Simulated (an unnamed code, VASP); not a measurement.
**Cross-check of GaP between VASP and the unnamed code**

One calculation is typed for both programs; each brings its own data sets. How far apart do they land? The cell is taken from a series of runs on this material, whose earlier steps may have relaxed, scaled, displaced or heated it; both programs get it as it stands.

Program: the unnamed code. Level of theory: plane waves, with VASP 6.6.1 beside it; PBE. Results are calculated unless marked as measured.

**1. Starting point**

It takes space group Imm2 (No. 44, orthorhombic). Conventional cell: a = 3.893 Å, b = 3.933 Å, c = 5.484 Å, α = 90.00°, β = 90.00°, γ = 90.00°. P has 4 Ga at 2.39 Å nearest. Ga has 4 P at 2.39 Å nearest. Farther neighbours are not listed.

**2. VASP: zone-centre phonons, PBE, pair 1**

Second derivatives magnify differences that forces hide, and they need a tight electronic threshold.

Lines of VASP's logs that name or quote its potential files are left out.

The input, INCAR:

```
SYSTEM = GaP
PREC = Accurate
ENCUT = 500
EDIFF = 1E-08
NELM = 120
ISMEAR = 0
SIGMA = 0.01
LREAL = .FALSE.
ALGO = Normal
GGA = PE
NBANDS = 15
LORBIT = 11
LWAVE = .FALSE.
LCHARG = .FALSE.
ISIF = 2
IBRION = 8
LASPH = .TRUE.
GGA_COMPAT = .FALSE.
EFERMI = MIDGAP
KPAR = 2
```

The input, POSCAR:

```
GaP
1.0
    0.0139474970      2.7668450380      2.7420648223
    2.7668450380      0.0139474970      2.7420648223
    2.7807925350      2.7807925350      0.0000000000
P Ga
1 1
Direct
    0.7506423368      0.7506423368      0.7493576632
    0.9993576632      0.9993576632      0.0006423368
```

The input, KPOINTS:

```
Automatic mesh
0
Gamma
12 12 12
0 0 0
```

PAW data sets: P and Ga_d (PBE family, release 64).

Run with:

```sh
$ mpirun -np 2 vasp_std
```

Numbers of over 12 decimals in the logs are rounded to 6 here.

Log:

```text
[banner, memory and clock lines left out]
running    2 mpi-ranks, on    1 nodes
 distrk:  each k-point on    1 cores,    2 groups
 distr:  one band on    1 cores,    1 groups

 POSCAR found type information on POSCAR P Ga
 POSCAR found :  2 types and       2 ions
 LDA part: xc-table for (Slater+PW92), standard interpolation
 POSCAR, INCAR and KPOINTS ok, starting setup
 FFT: planning ... GRIDC
 FFT: planning ... GRID_SOFT
 FFT: planning ... GRID
 WAVECAR not read
 entering main loop
       N       E                     dE             d eps       ncg     rms          rms(c)
DAV:   1     0.804657104643E+02    0.80466E+02   -0.89913E+03  8615   0.166E+03
DAV:   2    -0.300851369636E+01   -0.83474E+02   -0.79570E+02  9485   0.314E+02
DAV:   3    -0.927552577769E+01   -0.62670E+01   -0.62414E+01 10493   0.686E+01
DAV:   4    -0.938237070425E+01   -0.10684E+00   -0.10680E+00 10452   0.979E+00
DAV:   5    -0.938456539117E+01   -0.21947E-02   -0.21945E-02 10959   0.122E+00    0.408E+00
DAV:   6    -0.914945255009E+01    0.23511E+00   -0.39810E-01 13031   0.107E+01    0.268E+00
DAV:   7    -0.912525729027E+01    0.24195E-01   -0.91818E-02 10978   0.206E+00    0.109E+00
DAV:   8    -0.912561001469E+01   -0.35272E-03   -0.13232E-02 10460   0.146E+00    0.164E-01
DAV:   9    -0.912601128879E+01   -0.40127E-03   -0.13896E-03 10741   0.556E-01    0.876E-02
DAV:  10    -0.912608292590E+01   -0.71637E-04   -0.11426E-04 12904   0.109E-01    0.436E-02
DAV:  11    -0.912615734861E+01   -0.74423E-04   -0.10608E-04  9842   0.907E-02    0.549E-03
DAV:  12    -0.912615691424E+01    0.43437E-06   -0.33895E-06 10801   0.253E-02    0.248E-03
DAV:  13    -0.912615726359E+01   -0.34935E-06   -0.99255E-07 10404   0.870E-03    0.179E-03
DAV:  14    -0.912615726545E+01   -0.18631E-08   -0.41023E-08 11076   0.188E-03
   1 F= -.91261573E+01 E0= -.91261573E+01  d E =0.000000E+00
 Linear response reoptimize wavefunctions to high precision
DAV:   1    -0.912615726601E+01   -0.56070E-09   -0.35534E-09 10609   0.461E-04
DAV:   2    -0.912615726602E+01   -0.15007E-10   -0.17067E-10  6762   0.101E-04
 Linear response DOF=           4
 Linear response progress:
  Degree of freedom:   1/  4
       N       E                     dE             d eps       ncg     rms          rms(c)
RMM:   1    -0.510319672564E-01   -0.51032E-01    0.69060E-03 60243   0.171E+00
RMM:   2    -0.473398139289E-01    0.36922E-02   -0.56488E-03 47763   0.497E-01    0.115E-01
RMM:   3    -0.474429368509E-01   -0.10312E-03   -0.41878E-04 52534   0.157E-01    0.578E-02
RMM:   4    -0.478004391840E-01   -0.35750E-03   -0.64242E-05 51895   0.606E-02    0.114E-02
RMM:   5    -0.478370786919E-01   -0.36640E-04   -0.79233E-06 55312   0.214E-02    0.707E-03
RMM:   6    -0.478191809722E-01    0.17898E-04   -0.14908E-06 51558   0.796E-03    0.393E-03
RMM:   7    -0.478184044514E-01    0.77652E-06   -0.26458E-07 54310   0.318E-03    0.342E-04
RMM:   8    -0.478162854211E-01    0.21190E-05   -0.28998E-08 52955   0.101E-03    0.178E-04
RMM:   9    -0.478158149527E-01    0.47047E-06    0.22326E-09 54005   0.347E-04    0.354E-05
RMM:  10    -0.478159103048E-01   -0.95352E-07    0.10300E-08 53015   0.124E-04    0.575E-06
RMM:  11    -0.478159316731E-01   -0.21368E-07    0.90207E-09 53675   0.547E-05    0.560E-06
RMM:  12    -0.478159299904E-01    0.16827E-08    0.88335E-09 54096   0.275E-05    0.518E-07
 first order change of Fermi-energy   0.84233E-04
 force on displaced ion       1 direction 1 :  -9.166   0.116   0.000
 Linear response progress:
  Degree of freedom:   2/  4
       N       E                     dE             d eps       ncg     rms          rms(c)
RMM:   1    -0.508209390104E-01   -0.50821E-01    0.76511E-03 18964   0.171E+00
RMM:   2    -0.472814638944E-01    0.35395E-02   -0.56360E-03 15355   0.490E-01    0.114E-01
RMM:   3    -0.473737582579E-01   -0.92294E-04   -0.41177E-04 16850   0.155E-01    0.574E-02
RMM:   4    -0.477243524712E-01   -0.35059E-03   -0.62741E-05 16645   0.599E-02    0.113E-02
RMM:   5    -0.477618140701E-01   -0.37462E-04   -0.77781E-06 17679   0.211E-02    0.704E-03
RMM:   6    -0.477438985815E-01    0.17915E-04   -0.15360E-06 16545   0.787E-03    0.389E-03
RMM:   7    -0.477429920206E-01    0.90656E-06   -0.20393E-07 17250   0.316E-03    0.394E-04
RMM:   8    -0.477410505959E-01    0.19414E-05   -0.39838E-08 16845   0.105E-03    0.184E-04
RMM:   9    -0.477405472345E-01    0.50336E-06   -0.55213E-09 17424   0.371E-04    0.399E-05
RMM:  10    -0.477405433237E-01    0.39108E-08   -0.20566E-09 16598   0.131E-04    0.618E-06
 first order change of Fermi-energy  -0.58931E+00
 force on displaced ion       1 direction 3 :  -0.000  -0.000  -9.166
 Linear response progress:
  Degree of freedom:   3/  4
       N       E                     dE             d eps       ncg     rms          rms(c)
RMM:   1    -0.164136019460E+00   -0.16414E+00    0.76090E-02 32870   0.803E+00
RMM:   2    -0.162818255425E+00    0.13178E-02   -0.25928E-02 50989   0.139E+00    0.509E-02
RMM:   3    -0.163078961219E+00   -0.26071E-03   -0.34623E-03 53203   0.409E-01    0.383E-02
RMM:   4    -0.162876464119E+00    0.20250E-03   -0.12502E-03 55450   0.168E-01    0.128E-02
RMM:   5    -0.162865299961E+00    0.11164E-04   -0.53420E-05 56044   0.447E-02    0.520E-03
RMM:   6    -0.162873471298E+00   -0.81713E-05   -0.85397E-06 53828   0.166E-02    0.833E-04
RMM:   7    -0.162877977911E+00   -0.45066E-05   -0.30329E-06 55103   0.688E-03    0.153E-04
RMM:   8    -0.162877804955E+00    0.17296E-06   -0.11347E-06 55958   0.285E-03    0.524E-05
RMM:   9    -0.162877724619E+00    0.80336E-07   -0.59592E-07 54464   0.117E-03    0.154E-05
RMM:  10    -0.162877715665E+00    0.89536E-08   -0.37937E-07 56166   0.537E-04    0.994E-06
RMM:  11    -0.162877718166E+00   -0.25002E-08   -0.80786E-08 54268   0.248E-04    0.539E-06
 first order change of Fermi-energy   0.45474E-05
 force on displaced ion       2 direction 1 :  -9.170   0.127   0.004
 Linear response progress:
  Degree of freedom:   4/  4
       N       E                     dE             d eps       ncg     rms          rms(c)
RMM:   1    -0.164045563214E+00   -0.16405E+00    0.80023E-02 10590   0.803E+00
RMM:   2    -0.162666422267E+00    0.13791E-02   -0.24617E-02 16098   0.138E+00    0.506E-02
RMM:   3    -0.163031421810E+00   -0.36500E-03   -0.37191E-03 16962   0.413E-01    0.379E-02
RMM:   4    -0.162837444332E+00    0.19398E-03   -0.12918E-03 17626   0.164E-01    0.134E-02
RMM:   5    -0.162807390563E+00    0.30054E-04   -0.44844E-05 17919   0.437E-02    0.466E-03
RMM:   6    -0.162814519742E+00   -0.71292E-05   -0.47801E-06 17307   0.163E-02    0.891E-04
RMM:   7    -0.162820983100E+00   -0.64634E-05   -0.15394E-06 17568   0.674E-03    0.152E-04
RMM:   8    -0.162820633377E+00    0.34972E-06   -0.42684E-07 17773   0.282E-03    0.583E-05
RMM:   9    -0.162820205532E+00    0.42785E-06   -0.14173E-07 17414   0.117E-03    0.217E-05
RMM:  10    -0.162820202199E+00    0.33328E-08   -0.82675E-08 17813   0.540E-04    0.124E-05
 first order change of Fermi-energy   0.59007E+00
 force on displaced ion       2 direction 3 :  -0.000  -0.000  -9.172
 Linear response finished
```

From OUTCAR (step 2):

```text
ion  position               nearest neighbor table
   1  0.751  0.751  0.749-   2 2.39   2 2.39   2 2.39   2 2.39
   2  0.999  0.999  0.001-   1 2.39   1 2.39   1 2.39   1 2.39

  LATTYP: Found a body centered orthorhombic cell.
 ALAT       =     3.8931850383
 B/A-ratio  =     1.0101329576
 C/A-ratio  =     1.4086485976

 Subroutine GETGRP returns: Found  4 space group operations
 (whereof  4 operations were pure point group operations)

The static configuration has the point symmetry C_2v.

 Found    280 irreducible k-points:

   k-points           NKPTS =    280   k-points in BZ     NKDIM =    280   number of bands    NBANDS=     15

   dimension x,y,z NGX =    28 NGY =   28 NGZ =   30
   dimension x,y,z NGXF=    56 NGYF=   56 NGZF=   60

   ENCUT  =  500.0 eV  36.75 Ry    6.06 a.u.   7.10  7.10  7.17*2*pi/ulx,y,z

   NELECT =      18.0000    total number of electrons

 k-points in reciprocal lattice and weights: Automatic mesh
   0.00000000  0.00000000  0.00000000       0.001
   0.08333333 -0.00000000  0.00000000       0.002
   0.16666667  0.00000000  0.00000000       0.002
   0.25000000  0.00000000  0.00000000       0.002
   0.33333333  0.00000000  0.00000000       0.002
   0.41666667 -0.00000000  0.00000000       0.002
   0.50000000  0.00000000  0.00000000       0.001
   0.08333333  0.08333333  0.00000000       0.001
   0.16666667  0.08333333  0.00000000       0.002
[...]
0.25000000  0.25000000  0.50000000       0.001
  -0.25000000  0.25000000  0.50000000       0.001

 average (electrostatic) potential at core
       1 -83.7489       2 -65.7123

  Total       -0.1762690     -0.1762690     -0.0094678     -0.1670972      0.0000000      0.0000000
  in kB       -6.7269800     -6.7269800     -0.3613214     -6.3769575      0.0000000      0.0000000
  external PRESSURE =      -4.6050938 kB  Pullay stress =       0.0000000 kB

  energy-cutoff  :      500.00
  volume of cell :       41.98
      direct lattice vectors                 reciprocal lattice vectors
     0.013947497  2.766845038  2.742064822    -0.181626810  0.181626810  0.182344340
     2.766845038  0.013947497  2.742064822     0.181626810 -0.181626810  0.182344340
     2.780792535  2.780792535  0.000000000     0.179804856  0.179804856 -0.182344340

 POSITION                                       TOTAL-FORCE (eV/Angst)
 -----------------------------------------------------------------------------------
      4.17119      4.17119      4.11662        -0.000000     -0.000000     -0.000167
      2.78079      2.78079      5.48061         0.000000      0.000000      0.000167
 -----------------------------------------------------------------------------------
    total drift:                                0.000003      0.000003      0.000167

 Eigenvectors and eigenvalues of the dynamical matrix
 ----------------------------------------------------

   1 f  =   10.287414 THz    64.637730 2PiTHz  343.151201 cm-1    42.545307 meV
             X         Y         Z           dx          dy          dz
      4.171189  4.171189  4.116620     0.588252   -0.588252    0.000000
      2.780793  2.780793  5.480607    -0.392376    0.392376   -0.000000

   2 f  =   10.221271 THz    64.222141 2PiTHz  340.944908 cm-1    42.271762 meV
             X         Y         Z           dx          dy          dz
      4.171189  4.171189  4.116620    -0.000000    0.000000    0.832015
      2.780793  2.780793  5.480607     0.000000   -0.000000   -0.554752

   3 f  =   10.154260 THz    63.801095 2PiTHz  338.709645 cm-1    41.994625 meV
             X         Y         Z           dx          dy          dz
      4.171189  4.171189  4.116620     0.588454    0.588454   -0.000000
      2.780793  2.780793  5.480607    -0.392074   -0.392074    0.000000

   4 f/i=    0.001665 THz     0.010462 2PiTHz    0.055542 cm-1     0.006886 meV
             X         Y         Z           dx          dy          dz
      4.171189  4.171189  4.116620     0.392074    0.392074   -0.000000
      2.780793  2.780793  5.480607     0.588454    0.588454   -0.000000

   5 f/i=    0.001707 THz     0.010725 2PiTHz    0.056940 cm-1     0.007060 meV
             X         Y         Z           dx          dy          dz
      4.171189  4.171189  4.116620     0.000000    0.000000    0.554752
      2.780793  2.780793  5.480607     0.000000    0.000000    0.832015

   6 f/i=    0.003590 THz     0.022557 2PiTHz    0.119751 cm-1     0.014847 meV
             X         Y         Z           dx          dy          dz
      4.171189  4.171189  4.116620    -0.392376    0.392376    0.000000
      2.780793  2.780793  5.480607    -0.588252    0.588252    0.000000

 ELASTIC MODULI CONTR FROM IONIC RELAXATION (kBar)
 Direction    XX          YY          ZZ          XY          YZ          ZX
 --------------------------------------------------------------------------------
 XX          -0.1808     -0.1808     -0.2410      5.3190      0.0000      0.0000
 YY          -0.1808     -0.1808     -0.2410      5.3190      0.0000      0.0000
 ZZ          -0.2410     -0.2410     -0.3213      7.0908      0.0000     -0.0000
 XY           5.3190      5.3190      7.0908   -156.4908     -0.0000      0.0000
 YZ           0.0000      0.0000      0.0000     -0.0000   -159.3894     10.6413
 ZX           0.0000      0.0000     -0.0000      0.0000     10.6413   -148.1978
 --------------------------------------------------------------------------------
```

**3. The unnamed code: zone-centre phonons, PBE, pair 1**

The unnamed code runs on its PAW soft_1 files.

The same cell, functional and mesh now go to the unnamed code, which takes its cutoff from its data sets.

The input, input.yaml:

```yaml
crystal:
  lattice:
    - [0.013947497, 2.766845038, 2.7420648223]
    - [2.766845038, 0.013947497, 2.7420648223]
    - [2.780792535, 2.780792535, 0.0]
  atoms:
    - { symbol: P, position: [0.7506423368, 0.7506423368, 0.7493576632] }
    - { symbol: Ga, position: [-0.0006423368, -0.0006423368, 0.0006423368] }
kpoints:
  mp_grid: { grid: [12, 12, 12] }
hamiltonian:
  xc: pbe
  pseudopotentials: { kind: paw, paw: { folder: soft_1 } }
scf:
  occupations: { method: fixed }
output:
  eigenvalues: true
phonons:
  method: dfpt
```

Run with:

```sh
$ dft run input.yaml --threads 4 --pin off --max-ram 10240MiB --backend cpu --events-out ev --progress --plain --runs-dir out
```

Log:

```text
zone centre: on kpoints.mp_grid the ground state, and the responses unless they are solved on pairs of k-points, stand on 476 of the mesh's 1728 k-points, reduced under 2 symmetry operations, with k and −k counted as one. Each operation leaves every solved displacement unchanged or reverses it
Engine: dft, aarch64-unknown-linux-gnu
Pseudopotentials: kind: paw
Pseudopotential: P, paw, valence charge 5, recommended cutoff 420 eV (normal), soft_1/P.paw
Pseudopotential: Ga, paw, valence charge 13, recommended cutoff 420 eV (normal), soft_1/Ga.paw
Functional definition: PBE
  parameter kappa = 0.804
  parameter beta = 0.066725
  exchange = pbe_x(kappa = kappa, mu = beta*pi^2/3)
  correlation = pbe_c(beta = beta)
Crystal: 2 atoms, lattice volume = 41.982 Å³
Basis set: ecut = 420 eV, 869 PW (Γ), exchange–correlation on 54×54×54 points (8 copies of the dense FFT grid, shifted against one another)
Bands: 13, of which v1, the nominal top of the filled ones, is band 9 counted from 1 (8 counted from 0)
Symmetry: 4 space group operations
k-points: 476 of 1728 (irreducible under 2 space group operations, time reversal used)
Non-local potential: P, projectors of the file, l = 0: 2, l = 1: 2, l = 2: 1
Non-local potential: Ga, projectors of the file, l = 0: 2, l = 1: 2, l = 2: 3, l = 3: 1
PAW form: soft (Blöchl's): semilocal exchange-correlation on the pseudo side does not see the compensation charge
PAW one-centre angular grid: P, 110 points (default); XC on 64 Gauss nodes
PAW one-centre angular grid: Ga, 590 points (default); XC on 64 Gauss nodes
Initial density: superposition of atomic densities (chi_scale 0.1, normalization cell, long waves kept (reshape's long-wave potential 0.00 eV rms))
Initial wavefunctions: pseudopotential atomic-orbital guess
Functional: x = pbe(κ = 0.804, μ = 0.219515), c = pbe(β = 0.066725)
SCF iter   1: F=—  HF=-4539.701159 eV  |F-HF|=—  |Δ(HF+E_count)|=         —  Δρ=4.50e-2  dr2=6.77e-1  ethr=3.10e-3  ⟨swp⟩=5.0  Hψ=33351  notcnv=0  defer=903
preconditioner: auto → none  [insulator: Δε(μ)=1.641 eV  Ē_g=15.188 eV  n_scr=14 (ndim 8)  ℏωp=24.3 eV  f_vac=0.000  ε∞_Penn≈3.6]
SCF iter   2: F=—  HF=-4539.570523 eV  |F-HF|=—  |Δ(HF+E_count)|=   1.31e-1  Δρ=2.11e-2  dr2=1.01e-1  ethr=3.10e-3  ⟨swp⟩=2.1  Hψ=11421  notcnv=0  defer=890
SCF iter   3: F=—  HF=-4539.567092 eV  |F-HF|=—  |Δ(HF+E_count)|=   3.43e-3  Δρ=5.63e-3  dr2=1.32e-2  ethr=5.64e-4  ⟨swp⟩=3.0  Hψ=11453  notcnv=0  defer=923
SCF iter   4: F=—  HF=-4539.563636 eV  |F-HF|=—  |Δ(HF+E_count)|=   3.46e-3  Δρ=2.08e-3  dr2=7.38e-4  ethr=7.34e-5  ⟨swp⟩=2.3  Hψ=11601  notcnv=0  defer=945
SCF iter   5: F=—  HF=-4539.563253 eV  |F-HF|=—  |Δ(HF+E_count)|=   3.83e-4  Δρ=4.34e-4  dr2=3.27e-5  ethr=4.10e-6  ⟨swp⟩=2.0  Hψ=11425  notcnv=0  defer=952
SCF iter   6: F=—  HF=-4539.563272 eV  |F-HF|=—  |Δ(HF+E_count)|=   1.97e-5  Δρ=4.00e-5  dr2=3.13e-7  ethr=1.82e-7  ⟨swp⟩=2.6  Hψ=9714  notcnv=0  defer=346
SCF iter   7: F=—  HF=-4539.563272 eV  |F-HF|=—  |Δ(HF+E_count)|=   5.75e-7  Δρ=5.78e-6  dr2=1.20e-8  ethr=1.74e-9  ⟨swp⟩=2.0  Hψ=10472  notcnv=0  defer=5
SCF iter   8: F=—  HF=-4539.563272 eV  |F-HF|=—  |Δ(HF+E_count)|=   2.35e-8  Δρ=1.23e-6  dr2=7.74e-10  ethr=6.69e-11  ⟨swp⟩=2.0  Hψ=8092  notcnv=0  defer=5
SCF iter   9: F=-4539.563272 eV  HF=-4539.563272 eV  |F-HF|=6.37e-12  |Δ(HF+E_count)|=  5.83e-10  Δρ=1.62e-7  dr2=4.64e-12  ethr=1.00e-12  ⟨swp⟩=9.9  Hψ=46053  notcnv=0
SCF 1 converged in 9 iterations: F = -4539.563272 eV  dr2 = 4.64e-12
  greatest PAW one-centre occupation: 0.994 electrons in one spin orbital (limit 2), on the Ga atom at site 1 (counted from 0), in its partial waves of l = 2
DFPT response loops at Γ: preconditioner auto → none (the input reference at scf.mixing.eps_inf says where Resta's filter doesn't serve); β = 0.50; Broyden in place of MSR1
SCF converged after 9 iterations
Free energy (F): -4539.563272 eV
Harris-Foulkes:  -4539.563272 eV  (|F-HF|=6.37e-12)
Internal energy: -4539.563272 eV  (E = F + TS)
E sigma→0 (E₀):  -4539.563272 eV
Fermi energy:    6.651775 eV
--- Per-component energies (eV) ---
  E_band       = -65.061920
  E_kinetic    = 179.700199
  E_local      = -1699.949531  (includes V_loc(G=0)·N_el)
  E_nonlocal   = -60.271392
  E_hartree    = 1023.785105
  E_xc         = -135.822548
  E_vxc        = -116.472712  (∫ρ·V_xc dr)
  E_paw        = -2550.190208  (= ΣΔE_a)
  E_vpaw       = -415.638551  (= ΣTr[D̂ρ^β])
  E_aug_tail   = -0.000219  (compensation charges beyond the density's cutoff)
  E_ewald      = -1296.814678
  E_smearing   = -0.000000  (= −TS)
  E_closure    = 0.000000  (closes the sum)
  Σ components = -4539.563272   (vs F -4539.563272, Δ=0.00e0)
--- Band table (eV; the first three rows and the last of 476) ---
  k-point 0: bands = [... 5 lower, -5.6025, 6.5708, 6.6387, 6.6518, 8.1480, 10.4661, 10.5062, 10.5794]
  k-point 1: bands = [... 5 lower, -5.5169, 5.6798, 6.5266, 6.5341, 8.7077, 10.6227, 10.6758, 10.7371]
  k-point 2: bands = [... 5 lower, -5.2660, 4.2322, 6.2848, 6.2887, 8.9050, 11.0094, 11.0886, 11.4982]
  k-point 475: bands = [... 5 lower, -2.7782, 0.0755, 3.9668, 4.0802, 8.2708, 8.4611, 16.9100, 16.9552]
--- Phonons (Γ-DFPT): 4 representative perturbations + reference, on 476 of 1728 k-points (Σ response iterations 12) ---
  k mesh reduced under 2 symmetry operations, with k and −k counted as one. Each operation leaves every solved displacement unchanged or reverses it
  ASR residual: 1.451e-4 → 0.000e0 eV/Å²; symmetrization residual: 2.079e-6 eV/Å²
  ASR residual per site (eV/Å²): 6.83e-5 1.45e-4
  Γ frequencies (cm⁻¹): 0.00 0.00 0.00 339.97 342.06 344.32
  non-analytic LO–TO correction: not included (Born effective charges unavailable; polar crystals: no LO–TO splitting at Γ)
```

The job ended after 33 s (4 threads of Arm Neoverse V1, shared host; peak memory 1 GiB).

Reading the cycles: dr2 is the Hartree energy of the density residual (eV), the measure of convergence; HF is the Harris–Foulkes estimate of the energy, which meets the free energy F at convergence.

**4. Differences**

Known differences besides the potentials themselves: fixed occupations in the unnamed code, narrow Gaussian smearing in VASP; the cutoff is 420 eV in the unnamed code and 500 eV in VASP. Total energies have different zeros and are not compared.

The two programs side by side:

| quantity | unnamed code | VASP | difference |
| --- | --- | --- | --- |
| optical mode 1 (cm⁻¹) | 340.0 | 338.7 | +0.37 % |
| optical mode 2 (cm⁻¹) | 342.1 | 340.9 | +0.33 % |
| optical mode 3 (cm⁻¹) | 344.3 | 343.2 | +0.34 % |

Modes are paired by rising frequency, not by their patterns, so a pair may set unlike modes beside each other; they are those without the splitting of longitudinal modes.

(Part 1 of 2 ends here.)

[Lines on the potential files, build, host, timing and source positions are cut from VASP's logs without a mark.]

[Logs are printed without paths, hosts, clocks, repeated set-up lines and the standing remarks that a program may print on its own settings, such as how far it seeks lower states.]

[Hosts, paths, dates, database ids (printed as entryN), source tags and the programs' standing remarks are cut or masked in the printed files.]

[VASP runs that did not converge can be left out without a line of their own.]
